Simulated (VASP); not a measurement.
# Moments of BaMn2P2 at several levels of theory

Aim: the magnetic moments of BaMn2P2 at several levels of theory. The starting structure is a measured crystal structure from the Crystallography Open Database. The reference starts from antiferromagnetic moments, in one pattern that fits into this cell.

Method: Kohn-Sham DFT with plane waves and PAW; PBEsol, LDA and PBE, in VASP 6.6.1.

### 1. The structure

The structure is tetragonal, space group I4/mmm (No. 139). The conventional cell has a = 4.037 Å, b = 4.037 Å, c = 13.061 Å, α = 90.00°, β = 90.00°, γ = 90.00°. Nearest to Ba lie 8 P at 3.41 Å. Nearest to Mn lie 4 P at 2.46 Å. Nearest to P lie 4 Mn at 2.46 Å and 4 Ba at 3.41 Å. Farther neighbours are not listed.

Coordinates:

```
Ba Mn P
1.0
    -2.01850    2.01850    6.53050
     2.01850   -2.01850    6.53050
     2.01850    2.01850   -6.53050
Ba Mn P
1 2 2
Cartesian
  0.0000 0.0000 0.0000
  2.0185 0.0000 3.2652
  0.0000 2.0185 3.2652
  0.0000 0.0000 8.3982
  0.0000 0.0000 4.6628
```

### 2. Run with PBEsol

PBEsol restores the gradient expansion of exchange and is tuned for the cells of solids.

File INCAR:

```
SYSTEM = BaMn2P2
PREC = Accurate
ENCUT = 400
EDIFF = 1E-07
NELM = 200
ISMEAR = 0
SIGMA = 0.05
LREAL = .FALSE.
ALGO = Normal
GGA = PS
NBANDS = 31
ISPIN = 2
MAGMOM = 0 4.8 -4.8 0 0
LASPH = .TRUE.
LMAXMIX = 4
LORBIT = 11
LWAVE = .FALSE.
LCHARG = .FALSE.
KPAR = 8
```

File POSCAR:

```
BaMn2P2
1.0
   -2.0185000000      2.0185000000      6.5305000000
    2.0185000000     -2.0185000000      6.5305000000
    2.0185000000      2.0185000000     -6.5305000000
Ba Mn P
1 2 2
Direct
    0.0000000000      0.0000000000      0.0000000000
    0.2500000000      0.7500000000      0.5000000000
    0.7500000000      0.2500000000      0.5000000000
    0.6430000000      0.6430000000      0.0000000000
    0.3570000000      0.3570000000      0.0000000000
```

File KPOINTS:

```
Automatic mesh
0
Gamma
10 10 10
0 0 0
```

The projector-augmented-wave data sets are Ba_sv, Mn_pv and P (PBE family, release 64).

Run with:

```bash
mpirun -np 8 vasp_std
```

The log of the run:

```text
[banner, memory and clock lines left out]
running    8 mpi-ranks, on    1 nodes
 distrk:  each k-point on    1 cores,    8 groups
 distr:  one band on    1 cores,    1 groups

 POSCAR found type information on POSCAR BaMnP
 POSCAR found :  3 types and       5 ions
|                                                                             |
|           W    W    AA    RRRRR   N    N  II  N    N   GGGG   !!!           |
|           W    W   A  A   R    R  NN   N  II  NN   N  G    G  !!!           |
|           W    W  A    A  R    R  N N  N  II  N N  N  G       !!!           |
|           W WW W  AAAAAA  RRRRR   N  N N  II  N  N N  G  GGG   !            |
|           WW  WW  A    A  R   R   N   NN  II  N   NN  G    G                |
|           W    W  A    A  R    R  N    N  II  N    N   GGGG   !!!           |
|                                                                             |
|     For optimal performance we recommend to set                             |
|       NCORE = 2 up to number-of-cores-per-socket                            |
|     NCORE specifies how many cores store one orbital (NPAR=cpu/NCORE).      |
|     This setting can greatly improve the performance of VASP for DFT.       |
|     The default, NCORE=1 might be grossly inefficient on modern             |
|     multi-core architectures or massively parallel machines. Do your        |
|     Unfortunately you need to use the default for GW and RPA                |
|     calculations (for HF NCORE is supported but not extensively tested      |
|     yet).                                                                   |
|                                                                             |

|                                                                             |
|               ----> ADVICE to this user running VASP <----                  |
|                                                                             |
|     You enforced a specific xc type in the INCAR file but a different       |
|     [... a line on the potential file left out ...]
|     I HOPE YOU KNOW WHAT YOU ARE DOING!                                     |
|                                                                             |

 LDA part: xc-table for (Slater+PW92), standard interpolation
 POSCAR, INCAR and KPOINTS ok, starting setup
 FFT: planning ... GRIDC
 FFT: planning ... GRID_SOFT
 FFT: planning ... GRID
 WAVECAR not read
 entering main loop
       N       E                     dE             d eps       ncg     rms          rms(c)
DAV:   1     0.388915134996E+03    0.38892E+03   -0.21111E+04 13880   0.125E+03
DAV:   2    -0.104428799696E+02   -0.39936E+03   -0.38219E+03 13688   0.366E+02
DAV:   3    -0.396383146060E+02   -0.29195E+02   -0.28257E+02 16490   0.102E+02
DAV:   4    -0.405547419744E+02   -0.91643E+00   -0.90964E+00 16903   0.165E+01
DAV:   5    -0.405822006618E+02   -0.27459E-01   -0.27444E-01 17277   0.269E+00    0.237E+01
DAV:   6    -0.443875597872E+02   -0.38054E+01   -0.88829E+01 17223   0.697E+01    0.358E+01
DAV:   7    -0.361390601201E+02    0.82485E+01   -0.52620E+01 15851   0.587E+01    0.108E+01
DAV:   8    -0.366103765757E+02   -0.47132E+00   -0.42047E+00 15202   0.108E+01    0.507E+00
DAV:   9    -0.365539391648E+02    0.56437E-01   -0.63338E-01 17260   0.581E+00    0.292E+00
DAV:  10    -0.365692111215E+02   -0.15272E-01   -0.33115E-01 18501   0.413E+00    0.155E+00
DAV:  11    -0.365680192097E+02    0.11919E-02   -0.33649E-02 14178   0.132E+00    0.842E-01
DAV:  12    -0.365680338910E+02   -0.14681E-04   -0.13731E-02 17949   0.915E-01    0.210E-01
DAV:  13    -0.365680251688E+02    0.87222E-05   -0.27867E-03 16074   0.352E-01    0.755E-02
DAV:  14    -0.365680521194E+02   -0.26951E-04   -0.17573E-04 15507   0.885E-02    0.511E-02
DAV:  15    -0.365680599806E+02   -0.78612E-05   -0.28215E-05 15042   0.417E-02    0.199E-02
DAV:  16    -0.365680616251E+02   -0.16445E-05   -0.15717E-05 18060   0.273E-02    0.506E-03
DAV:  17    -0.365680614288E+02    0.19629E-06   -0.13510E-06 13613   0.735E-03    0.332E-03
DAV:  18    -0.365680613931E+02    0.35690E-07   -0.26511E-07 13156   0.324E-03
   1 F= -.36568061E+02 E0= -.36567986E+02  d E =-.151391E-03  mag=     0.0000
```

The job ended after 12 min (8 MPI ranks of AMD EPYC 7R13 (Zen 3), shared host; peak memory 5.2 GiB; 81 min of CPU time).

Lines that name or quote the potential files are left out of all logs, and their timing lines are given in words.

OUTCAR, selected parts (step 2):

```text
ion  position               nearest neighbor table
   1  0.000  0.000  0.000-   4 3.41   4 3.41   4 3.41   5 3.41   4 3.41   5 3.41   5 3.41   5 3.41
                             2 3.84   3 3.84   3 3.84   2 3.84   3 3.84   2 3.84   2 3.84   3 3.84
   2  0.250  0.750  0.500-   5 2.46   4 2.46   5 2.46   4 2.46   3 2.85   3 2.85   3 2.85   3 2.85
                             1 3.84   1 3.84   1 3.84   1 3.84
   3  0.750  0.250  0.500-   5 2.46   4 2.46   5 2.46   4 2.46   2 2.85   2 2.85   2 2.85   2 2.85
                             1 3.84   1 3.84   1 3.84   1 3.84
   4  0.643  0.643  0.000-   2 2.46   3 2.46   2 2.46   3 2.46   1 3.41   1 3.41   1 3.41   1 3.41

  LATTYP: Found a body centered tetragonal cell.
 ALAT       =     4.0370000000
 C/A-ratio  =     3.2353232598

 Subroutine GETGRP returns: Found 16 space group operations
 (whereof 16 operations were pure point group operations)

The static configuration has the point symmetry D_4h.

 Found    102 irreducible k-points:

   k-points           NKPTS =    102   k-points in BZ     NKDIM =    102   number of bands    NBANDS=     31

   dimension x,y,z NGX =    48 NGY =   48 NGZ =   48
   dimension x,y,z NGXF=    96 NGYF=   96 NGZF=   96

   ENCUT  =  400.0 eV  29.40 Ry    5.42 a.u.  11.62 11.62 11.62*2*pi/ulx,y,z

   NELECT =      46.0000    total number of electrons

 k-points in reciprocal lattice and weights: Automatic mesh
   0.00000000  0.00000000  0.00000000       0.001
   0.10000000 -0.00000000  0.00000000       0.008
   0.20000000 -0.00000000  0.00000000       0.008
   0.30000000 -0.00000000  0.00000000       0.008
   0.40000000 -0.00000000  0.00000000       0.008
   0.50000000 -0.00000000  0.00000000       0.004
   0.10000000  0.10000000  0.00000000       0.008
   0.20000000  0.10000000  0.00000000       0.016
   0.30000000  0.10000000  0.00000000       0.016
[...]
-0.40000000 -0.40000000  0.40000000       0.002
   0.50000000  0.50000000  0.50000000       0.001

 average (electrostatic) potential at core
       1 -34.6326       2 -69.1161       3 -69.1161       4 -82.6687       5 -82.6687

 E-fermi :   5.4443

 spin component 1
 k-point     1 :       0.0000    0.0000    0.0000
  band No.  band energies     occupation
    ...
     19       3.0177      1.00000
     20       3.2366      1.00000
     21       5.2844      1.00000
     22       5.2844      1.00000
     23       5.4265      0.69240
     24       5.7657      0.00000
     25       5.8020      0.00000
     26       6.7861      0.00000
     27       7.4541      0.00000
     28       7.7771      0.00000
    ...

 k-point     2 :       0.1000   -0.0000    0.0000
  band No.  band energies     occupation
    ...
     19       3.1269      1.00000
     20       3.2916      1.00000
     21       4.9253      1.00000
     22       5.2306      1.00000
     23       5.3753      0.97449
     24       5.7999      0.00000
     25       6.0212      0.00000
     26       6.7768      0.00000
     27       7.3757      0.00000
     28       7.7451      0.00000
    ...

 k-point     3 :       0.2000   -0.0000    0.0000
  band No.  band energies     occupation
    ...
     19       3.3351      1.00000
     20       3.3478      1.00000
     21       4.4234      1.00000
     22       5.0761      1.00000
     23       5.1520      1.00000
     24       5.9624      0.00000
     25       6.1751      0.00000
     26       6.7838      0.00000
     27       7.3726      0.00000
     28       7.4973      0.00000
    ...

 k-point     4 :       0.3000   -0.0000    0.0000
  band No.  band energies     occupation
    ...
     19       3.3153      1.00000
     20       3.6030      1.00000
     21       4.0683      1.00000
     22       4.8516      1.00000
     23       4.8969      1.00000
     24       6.0224      0.00000
     25       6.1989      0.00000
     26       6.8014      0.00000
     27       7.2719      0.00000
     28       7.3521      0.00000
    ...

 k-point     5 :       0.4000   -0.0000    0.0000
  band No.  band energies     occupation
    ...
     19       3.2277      1.00000
     20       3.8402      1.00000
     21       3.8520      1.00000
     22       4.6124      1.00000
     23       4.7561      1.00000
     24       5.9272      0.00000
     25       6.2934      0.00000
     26       6.7036      0.00000
     27       7.1755      0.00000
     28       7.3458      0.00000
    ...

 k-point     6 :       0.5000   -0.0000    0.0000
  band No.  band energies     occupation
    ...
     19       3.1528      1.00000
     20       3.7329      1.00000
     21       3.9906      1.00000
     22       4.4761      1.00000
     23       4.7357      1.00000
     24       5.8843      0.00000
     25       6.3237      0.00000
     26       6.6383      0.00000
     27       7.0772      0.00000
     28       7.4595      0.00000
    ...

  Total       -4.9107613     -4.9107613     -4.5466191      0.0000000      0.0000000      0.0000000
  in kB      -73.9257042    -73.9257042    -68.4439748      0.0000000      0.0000000      0.0000000
  external PRESSURE =     -72.0984611 kB  Pullay stress =       0.0000000 kB

  energy-cutoff  :      400.00
  volume of cell :      106.43
      direct lattice vectors                 reciprocal lattice vectors
    -2.018500000  2.018500000  6.530500000     0.000000000  0.247708695  0.076563816
     2.018500000 -2.018500000  6.530500000     0.247708695  0.000000000  0.076563816
     2.018500000  2.018500000 -6.530500000     0.247708695  0.247708695  0.000000000

 POSITION                                       TOTAL-FORCE (eV/Angst)
 -----------------------------------------------------------------------------------
      0.00000      0.00000      0.00000         0.000000      0.000000     -0.000000
      2.01850     -0.00000      3.26525         0.000000      0.000000     -0.000000
     -0.00000      2.01850      3.26525         0.000000      0.000000      0.000000
      0.00000      0.00000      8.39822         0.000000      0.000000      0.990950
      0.00000      0.00000      4.66278        -0.000000     -0.000000     -0.990950
 -----------------------------------------------------------------------------------
    total drift:                                0.000000     -0.000000      0.000000

  FREE ENERGIE OF THE ION-ELECTRON SYSTEM (eV)
  ---------------------------------------------------
  free  energy   TOTEN  =       -36.5680613931 eV

  energy  without entropy=      -36.5679100020  energy(sigma->0) =      -36.56798570

 total charge
# of ion       s       p       d       tot
------------------------------------------
    1        2.004   5.582   0.310   7.896
    2        0.289   6.266   5.011  11.565
    3        0.289   6.266   5.011  11.565
    4        1.022   1.469   0.000   2.491
    5        1.022   1.469   0.000   2.491
--------------------------------------------------
tot          4.626  21.051  10.331  36.009

 magnetization (x)
# of ion       s       p       d       tot
------------------------------------------
    1        0.000   0.000   0.000   0.000
    2        0.038   0.051   3.279   3.368
    3       -0.038  -0.051  -3.279  -3.368
    4        0.000   0.000   0.000   0.000
    5        0.000   0.000   0.000   0.000
--------------------------------------------------
tot          0.000   0.000   0.000   0.000

[... 1 further part left out ...]
```

The PAW data sets were made with PBE, which is usual practice but a small mismatch for other functionals. At this level the cell is under a tension of 7.2 GPa, so at these settings it is away from equilibrium.

PBEsol: the moments inside the Mn spheres have a mean size of 3.37 μB, and the cell carries 0.00 μB, with a gap of 0.05 eV on the mesh.

### 3. Run with LDA

LDA, the lowest rung, knows the local density alone.

Changes to INCAR since step 2:

```diff
@@ -9,3 +9,3 @@
 ALGO = Normal
-GGA = PS
+GGA = CA
 NBANDS = 31
```

POSCAR is that of step 2.

KPOINTS is that of step 2.

The projector-augmented-wave data sets are Ba_sv, Mn_pv and P (LDA family, release 64).

Run with:

```bash
mpirun -np 8 vasp_std
```

The log of the run:

```text
[banner, memory and clock lines left out]
running    8 mpi-ranks, on    1 nodes
[...]
[... a notice as in an earlier step ...]

 LDA part: xc-table for (Slater(with rela. corr.)+CA(PZ))
 , standard interpolation
 POSCAR, INCAR and KPOINTS ok, starting setup
[...]
entering main loop
       N       E                     dE             d eps       ncg     rms          rms(c)
DAV:   1     0.389511416627E+03    0.38951E+03   -0.21183E+04 13864   0.125E+03
DAV:   2    -0.108796574103E+02   -0.40039E+03   -0.38316E+03 13633   0.366E+02
DAV:   3    -0.400477425897E+02   -0.29168E+02   -0.28198E+02 16334   0.102E+02
DAV:   4    -0.409920516602E+02   -0.94431E+00   -0.93779E+00 17272   0.169E+01
[...]
DAV:  16    -0.372792402431E+02    0.85976E-06   -0.92052E-06 16504   0.233E-02    0.615E-03
DAV:  17    -0.372792402425E+02    0.55297E-09   -0.14991E-06 15762   0.803E-03    0.385E-03
DAV:  18    -0.372792402641E+02   -0.21567E-07   -0.14205E-07  9901   0.206E-03
   1 F= -.37279240E+02 E0= -.37278869E+02  d E =-.743389E-03  mag=    -0.0000
```

The job ended after 8.6 min (8 MPI ranks; peak memory 4.2 GiB).

OUTCAR, selected parts (step 3):

```text
  Total       -7.7706653     -7.7706653     -7.0301549      0.0000000      0.0000000      0.0000000
  in kB     -116.9781777   -116.9781777   -105.8306697      0.0000000      0.0000000      0.0000000
  external PRESSURE =    -113.2623417 kB  Pullay stress =       0.0000000 kB

 POSITION                                       TOTAL-FORCE (eV/Angst)
 -----------------------------------------------------------------------------------
      0.00000      0.00000      0.00000         0.000000      0.000000      0.000000
      2.01850     -0.00000      3.26525         0.000000      0.000000      0.000000
     -0.00000      2.01850      3.26525         0.000000      0.000000      0.000000
      0.00000      0.00000      8.39822         0.000000      0.000000      1.475772
      0.00000      0.00000      4.66278        -0.000000     -0.000000     -1.475772
 -----------------------------------------------------------------------------------
    total drift:                                0.000000     -0.000000      0.000000

  FREE ENERGIE OF THE ION-ELECTRON SYSTEM (eV)
  ---------------------------------------------------
  free  energy   TOTEN  =       -37.2792402641 eV

  energy  without entropy=      -37.2784968755  energy(sigma->0) =      -37.27886857

 magnetization (x)
# of ion       s       p       d       tot
------------------------------------------
    1        0.000   0.000   0.000   0.000
    2        0.030   0.041   3.038   3.109
    3       -0.030  -0.041  -3.038  -3.109
    4        0.000   0.000   0.000   0.000
    5        0.000   0.000   0.000   0.000
--------------------------------------------------
tot          0.000   0.000   0.000   0.000

[... 2 parts as in an earlier step ...]

[... 1 further part left out ...]
[key lines of the parts left out:]
E-fermi :   5.3445
```

LDA: the moments inside the Mn spheres have a mean size of 3.11 μB, and the cell carries 0.00 μB, with no gap.

### 4. Run with PBE

PBE, the usual starting point, adds the gradient of the density.

Changes to INCAR since step 3:

```diff
@@ -9,3 +9,3 @@
 ALGO = Normal
-GGA = CA
+GGA = PE
 NBANDS = 31
```

POSCAR is that of step 3.

KPOINTS is that of step 3.

The projector-augmented-wave data sets are Ba_sv, Mn_pv and P (PBE family, release 64).

Run with:

```bash
mpirun -np 8 vasp_std
```

The log of the run:

```text
[banner, memory and clock lines left out]
running    8 mpi-ranks, on    1 nodes
[...]
[... a notice as in an earlier step ...]

 LDA part: xc-table for (Slater+PW92), standard interpolation
 POSCAR, INCAR and KPOINTS ok, starting setup
[...]
entering main loop
       N       E                     dE             d eps       ncg     rms          rms(c)
DAV:   1     0.391205084147E+03    0.39121E+03   -0.21180E+04 13904   0.125E+03
DAV:   2    -0.814946182288E+01   -0.39935E+03   -0.38193E+03 13702   0.366E+02
DAV:   3    -0.372809099349E+02   -0.29131E+02   -0.28223E+02 16537   0.102E+02
DAV:   4    -0.381761249844E+02   -0.89522E+00   -0.88923E+00 16882   0.163E+01
[...]
DAV:  16    -0.344654967491E+02   -0.17683E-05   -0.24539E-05 17833   0.370E-02    0.596E-03
DAV:  17    -0.344654967414E+02    0.76161E-08   -0.19616E-06 14041   0.861E-03    0.341E-03
DAV:  18    -0.344654967115E+02    0.29960E-07   -0.26287E-07 13516   0.278E-03
   1 F= -.34465497E+02 E0= -.34465472E+02  d E =-.491210E-04  mag=    -0.0000
```

The job ended after 7.4 min (8 MPI ranks; peak memory 5.2 GiB; 59 min of CPU time).

[end of part 1 of 2]

[Lines on the potential files, build, host, timing and source positions are cut from VASP's logs without a mark.]

[Logs are printed without paths, hosts, clocks, repeated set-up lines and the standing remarks that a program may print on its own settings, such as how far it seeks lower states.]

[Hosts, paths, dates, database ids (printed as entryN), source tags and the programs' standing remarks are cut or masked in the printed files.]
